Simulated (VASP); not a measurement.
# YIr2 (Fd-3m) in VASP: notebook

The runs below take YIr2 through single point, with r2SCAN.

Everything below comes from runs of VASP 6.6.1. Logs are shortened: lines on timing, memory, paths and dates and some standing lists are left out, and cuts for length are marked.

## Step 1: The crystal as given

It takes space group Fd-3m (No. 227, cubic). Conventional cell: a = 7.541 Å, b = 7.541 Å, c = 7.541 Å, α = 90.00°, β = 90.00°, γ = 90.00°. Y (site symmetry -43m) is surrounded by 12 Ir at 3.13 Å and 4 Y at 3.27 Å. Ir (site symmetry -3m) is surrounded by 6 Ir at 2.67 Å.

## Step 2: Single point, r2SCAN

File POSCAR:

```
YIr2
1.0
    0.0000000000      3.7707450822      3.7707450822
    3.7707450822      0.0000000000      3.7707450822
    3.7707450822      3.7707450822      0.0000000000
Y Ir
2 4
Direct
    0.0000000000      0.0000000000      0.0000000000
    0.2500000000      0.2500000000      0.2500000000
    0.6250000000      0.6250000000      0.6250000000
    0.1250000000      0.6250000000      0.6250000000
    0.6250000000      0.6250000000      0.1250000000
    0.6250000000      0.1250000000      0.6250000000
```

File INCAR.step1:

```
SYSTEM = YIr2
ALGO = Normal ; EDIFF = 1E-4
ENCUT = 520 ; GGA = PE
ISMEAR = -1 ; LASPH = .TRUE.
LCHARG = .FALSE. ; LREAL = .FALSE.
LWAVE = .TRUE. ; NBANDS = 38
NELM = 100 ; PREC = Accurate
SIGMA = 0.1
```

File INCAR.step2:

```
SYSTEM = YIr2
ALGO = Normal ; EDIFF = 1E-6
ENCUT = 520 ; ISIF = 2
ISMEAR = -1 ; ISTART = 1
LASPH = .TRUE. ; LCHARG = .FALSE.
LMIXTAU = .TRUE. ; LREAL = .FALSE.
LWAVE = .FALSE. ; METAGGA = R2SCAN
NBANDS = 38 ; NELM = 100
PREC = Accurate ; SIGMA = 0.1
```

File KPOINTS:

```
k-points
0
G
  4 4 4
  0 0 0
```

Potentials or basis: VASP PAW PBE potentials, release 64 (Y_sv, Ir).

Run with:

```bash
$ cat potpaw_PBE.64/Y_sv/POTCAR potpaw_PBE.64/Ir/POTCAR > POTCAR
$ cp INCAR.step1 INCAR
$ mpirun -np 1 vasp_std > vasp.out
$ cp INCAR.step2 INCAR
$ mpirun -np 1 vasp_std > vasp.out
```

OUTCAR:

```text
SYSTEM = YIr2
   EDIFF = 1E-6
   ENCUT = 520
   ISIF = 2
   ISMEAR = -1
   ISTART = 1
   LASPH = .TRUE.
   LREAL = .FALSE.
   METAGGA = R2SCAN
   NELM = 100
   PREC = Accurate

 ion  position               nearest neighbor table
   1  0.000  0.000  0.000-   3 3.13   5 3.13   6 3.13   3 3.13   4 3.13   5 3.13   3 3.13   4 3.13
                             6 3.13   4 3.13   6 3.13   5 3.13   2 3.27   2 3.27   2 3.27   2 3.27
   2  0.250  0.250  0.250-   4 3.13   6 3.13   3 3.13   4 3.13   6 3.13   3 3.13   4 3.13   5 3.13
                             3 3.13   5 3.13   6 3.13   5 3.13   1 3.27   1 3.27   1 3.27   1 3.27
   3  0.625  0.625  0.625-   4 2.67   5 2.67   6 2.67   5 2.67   6 2.67   4 2.67   1 3.13   2 3.13
                             1 3.13   2 3.13   1 3.13   2 3.13
   4  0.125  0.625  0.625-   3 2.67   5 2.67   6 2.67   3 2.67   5 2.67   6 2.67   2 3.13   1 3.13
                             1 3.13   2 3.13   2 3.13   1 3.13
   5  0.625  0.625  0.125-   3 2.67   3 2.67   4 2.67   6 2.67   6 2.67   4 2.67   1 3.13   2 3.13
                             1 3.13   2 3.13   1 3.13   2 3.13
   6  0.625  0.125  0.625-   3 2.67   5 2.67   3 2.67   4 2.67   5 2.67   4 2.67   2 3.13   1 3.13
                             2 3.13   2 3.13   1 3.13   1 3.13

  LATTYP: Found a face centered cubic cell.
 ALAT       =     7.5414901644

  Lattice vectors:

 A1 = (   0.0000000000,   3.7707450822,   3.7707450822)
 A2 = (   3.7707450822,   0.0000000000,   3.7707450822)
 A3 = (   3.7707450822,   3.7707450822,   0.0000000000)

Analysis of symmetry for initial positions (statically):
=====================================================================
 Subroutine PRICEL returns:
 Original cell was already a primitive cell.

 Routine SETGRP: Setting up the symmetry group for a
 face centered cubic supercell.

 Subroutine GETGRP returns: Found 48 space group operations
 (whereof 24 operations were pure point group operations)
 out of a pool of 48 trial point group operations.

The static configuration has the point symmetry T_d .
 The point group associated with its full space group is O_h .

Analysis of symmetry for dynamics (positions and initial velocities):
=====================================================================
 Subroutine PRICEL returns:
 Original cell was already a primitive cell.

 Routine SETGRP: Setting up the symmetry group for a
 face centered cubic supercell.

 Subroutine GETGRP returns: Found 48 space group operations
 (whereof 24 operations were pure point group operations)
 out of a pool of 48 trial point group operations.

The dynamic configuration has the point symmetry T_d .
 The point group associated with its full space group is O_h .

 Subroutine INISYM returns: Found 48 space group operations
 (whereof 24 operations are pure point group operations),
 and found     1 'primitive' translations

----------------------------------------------------------------------------------------

                                     Primitive cell

  volume of cell :     107.2288

  direct lattice vectors                    reciprocal lattice vectors
     0.000000000  3.770745082  3.770745082    -0.132599788  0.132599788  0.132599788
     3.770745082  0.000000000  3.770745082     0.132599788 -0.132599788  0.132599788
     3.770745082  3.770745082  0.000000000     0.132599788  0.132599788 -0.132599788

  length of vectors
     5.332638835  5.332638835  5.332638835     0.229669571  0.229669571  0.229669571

  position of ions in fractional coordinates (direct lattice)
     0.000000000  0.000000000  0.000000000
     0.250000000  0.250000000  0.250000000
     0.625000000  0.625000000  0.625000000
     0.125000000  0.625000000  0.625000000
     0.625000000  0.625000000  0.125000000
     0.625000000  0.125000000  0.625000000

  ion indices of the primitive-cell ions
   primitive index   ion index
                 1           1
                 2           2
                 3           3
                 4           4
                 5           5
                 6           6

----------------------------------------------------------------------------------------

 KPOINTS: k-points

Automatic generation of k-mesh.
 Grid dimensions read from file:
 generate k-points for:    4    4    4

 Generating k-lattice:

  Cartesian coordinates                     Fractional coordinates (reciprocal lattice)
    -0.033149947  0.033149947  0.033149947     0.250000000  0.000000000  0.000000000
     0.033149947 -0.033149947  0.033149947     0.000000000  0.250000000  0.000000000
     0.033149947  0.033149947 -0.033149947     0.000000000  0.000000000  0.250000000

  Length of vectors
     0.057417393  0.057417393  0.057417393

  Shift w.r.t. Gamma in fractional coordinates (k-lattice)
     0.000000000  0.000000000  0.000000000

 Subroutine IBZKPT returns following result:
 ===========================================

 Found      8 irreducible k-points:

 Following reciprocal coordinates:
            Coordinates               Weight
  0.000000  0.000000  0.000000      1.000000
  0.250000  0.000000  0.000000      8.000000
  0.500000  0.000000  0.000000      4.000000
  0.250000  0.250000  0.000000      6.000000
  0.500000  0.250000  0.000000     24.000000
 -0.250000  0.250000  0.000000     12.000000
  0.500000  0.500000  0.000000      3.000000
 -0.250000  0.500000  0.250000      6.000000
   k-points           NKPTS =      8   k-points in BZ     NKDIM =      8   number of bands    NBANDS=     38
   number of dos      NEDOS =    301   number of ions     NIONS =      6
   total plane-waves  NPLWV =  64000
   dimension x,y,z NGX =    40 NGY =   40 NGZ =   40
   dimension x,y,z NGXF=    80 NGYF=   80 NGZF=   80
   ions per type =               2   4
   NGX,Y,Z   is equivalent  to a cutoff of  12.47, 12.47, 12.47 a.u.
   NGXF,Y,Z  is equivalent  to a cutoff of  24.94, 24.94, 24.94 a.u.
 SYSTEM =  YIr2
   PREC   = accura    normal or accurate (medium, high low for compatibility)
   ISTART =      1    job   : 0-new  1-cont  2-samecut
   ICHARG =      0    charge: 1-file 2-atom 10-const
   ISPIN  =      1    spin polarized calculation?
   LNONCOLLINEAR =      F non collinear calculations
   LSORBIT =      F    spin-orbit coupling
   LASPH  =      T    aspherical Exc in radial PAW
   ENCUT  =  520.0 eV  38.22 Ry    6.18 a.u.   9.92  9.92  9.92*2*pi/ulx,y,z
   NELM   =    100;   NELMIN=  2; NELMDL=  0     # of ELM steps
   EDIFF  = 0.1E-05   stopping-criterion for ELM
   LREAL  =      F    real-space projection
   EDIFFG = 0.1E-04   stopping-criterion for IOM
   NSW    =      0    number of steps for IOM
   IBRION =     -1    ionic relax: 0-MD 1-quasi-New 2-CG
   NFREE  =      0    steps in history (QN), initial steepest desc. (CG)
   ISIF   =      2    stress and relaxation
   ISYM   =      2    0-nonsym 1-usesym 2-fastsym
   POTIM  = 0.5000    time-step for ionic-motion
   TEBEG  =    0.0;   TEEND  =   0.0 temperature during run
   PSTRESS=    0.0 pullay stress
   NELECT =      58.0000    total number of electrons
   NUPDOWN=      -1.0000    fix difference up-down
   EMIN   =  10.00;   EMAX   =-10.00  energy-range for DOS
   EFERMI =   0.00;   METHOD = LEGACY
   ISMEAR =    -1;   SIGMA  =   0.10  broadening in eV -4-tet -1-fermi 0-gaus
   EFERMI_NEDOS =   21; number of points for ismear=-14 and -15
   IALGO  =     38    algorithm
   IMIX   =      4    mixing-type and parameters
     AMIX     =   0.40;   BMIX     =  1.00
     AMIX_MAG =   1.60;   BMIX_MAG =  1.00
  volume/ion in A,a.u.               =      17.87       120.60
  Fermi-wavevector in a.u.,A,eV,Ry     =   1.333870  2.520650 24.207627  1.779210
  Thomas-Fermi vector in A             =   2.462696
   LORBIT       =      0    0 simple, 1 ext, 2 COOP (PROOUT), +10 PAW based schemes
   METAGGA = R2SCAN    functional components
   LHFCALC =     F    Hartree Fock is set to
   AEXX    =    0.0000 exact exchange contribution
   IVDW    =     0    specifies the selected vdW correction
   LEPSILON=     F    determine dielectric tensor
   LRPA    =     F    only Hartree local field effects (RPA)
 non-spin polarized calculation
  energy-cutoff  :      520.00
  volume of cell :      107.23
 maximum number of plane-waves:      2894
   NGX = 19   NGY = 19   NGZ = 19

 number of electron      58.0000003 magnetization

 Free energy of the ion-electron system (eV)
  ---------------------------------------------------
  ext. energy  EPLUGINS =         0.00000000
  ---------------------------------------------------
  free energy    TOTEN  =      -255.48101784 eV

  energy without entropy =     -255.35248002  energy(sigma->0) =     -255.41674893

 E-fermi :   7.1485     XC(G=0): -13.3631

 val. band max:        7.1463853890   @ k =  -0.2500   0.5000   0.2500
 cond. band min:       7.2314836073   @ k =   0.2500   0.2500   0.0000
 fundamental gap:      0.0850982183
 Fermi energy:         7.1484563445

 k-point     1 :       0.0000    0.0000    0.0000
  band No.  band energies     occupation
      1     -36.7758      2.00000
      2     -36.6376      2.00000
      3     -16.3098      2.00000
      4     -16.3098      2.00000
      5     -16.3098      2.00000
      6     -15.9419      2.00000
[... 30 lines left out ...]
     37      10.1552      0.00000
     38      10.1552      0.00000

 k-point     2 :       0.2500    0.0000    0.0000
  band No.  band energies     occupation
      1     -36.7607      2.00000
      2     -36.6522      2.00000
      3     -16.3252      2.00000
      4     -16.3252      2.00000
      5     -16.3068      2.00000
      6     -15.9571      2.00000
[... 30 lines left out ...]
     37      10.1154      0.00000
     38      11.0397      0.00000
[... 203 lines left out ...]
     37      11.0328      0.00000
     38      11.0329      0.00000

 k-point     8 :      -0.2500    0.5000    0.2500
  band No.  band energies     occupation
      1     -36.7061      2.00000
      2     -36.7061      2.00000
      3     -16.3954      2.00000
      4     -16.3954      2.00000
      5     -16.1272      2.00000
      6     -16.1272      2.00000
[... 30 lines left out ...]
     37      11.3786      0.00000
     38      11.3786      0.00000

------------------------ aborting loop because EDIFF is reached ----------------------------------------

  FORCE on cell =-STRESS in cart. coord.  units (eV):
  Direction    XX          YY          ZZ          XY          YZ          ZX
  --------------------------------------------------------------------------------------
  -------------------------------------------------------------------------------------
  Total        0.5105173      0.5105173      0.5105173     -0.0000000     -0.0000000      0.0000000
  in kB        7.6279794      7.6279794      7.6279794     -0.0000000     -0.0000000      0.0000000
  external PRESSURE =       7.6279794 kB  Pullay stress =       0.0000000 kB

 VOLUME and BASIS-vectors are now :
 -----------------------------------------------------------------------------
  energy-cutoff  :      520.00
  volume of cell :      107.23
      direct lattice vectors                 reciprocal lattice vectors
     0.000000000  3.770745082  3.770745082    -0.132599788  0.132599788  0.132599788
     3.770745082  0.000000000  3.770745082     0.132599788 -0.132599788  0.132599788
     3.770745082  3.770745082  0.000000000     0.132599788  0.132599788 -0.132599788

 POSITION                                       TOTAL-FORCE (eV/Angst)
 -----------------------------------------------------------------------------------
      0.00000      0.00000      0.00000         0.000000      0.000000      0.000000
      1.88537      1.88537      1.88537        -0.000000     -0.000000     -0.000000
      4.71343      4.71343      4.71343         0.000000     -0.000000      0.000000
      4.71343      2.82806      2.82806         0.000000     -0.000000      0.000000
      2.82806      2.82806      4.71343         0.000000     -0.000000      0.000000
      2.82806      4.71343      2.82806         0.000000     -0.000000      0.000000
 -----------------------------------------------------------------------------------
    total drift:                                0.000000      0.000000      0.000000

  FREE ENERGIE OF THE ION-ELECTRON SYSTEM (eV)
  ---------------------------------------------------
  free  energy   TOTEN  =      -255.4810178378 eV

  energy  without entropy=     -255.3524800199  energy(sigma->0) =     -255.41674893
```

Run time: 2.5 min. Hardware: 1 thread of Intel Xeon Platinum 8488C (Sapphire Rapids), shared host; peak memory 0.28 GiB.

Results:

| Item | Value |
| --- | --- |
| Free energy | -255.4810 eV |
| Pressure | 0.8 GPa |
| Band gap on the k mesh | none (metal or under the smearing width) |

Caveat: the k mesh is coarse (spacing up to 0.36 Å⁻¹), so the values aren't converged; the PAW data sets were made with another functional, which shifts forces and pressure a little.

(Part 1 of 2 ends here.)
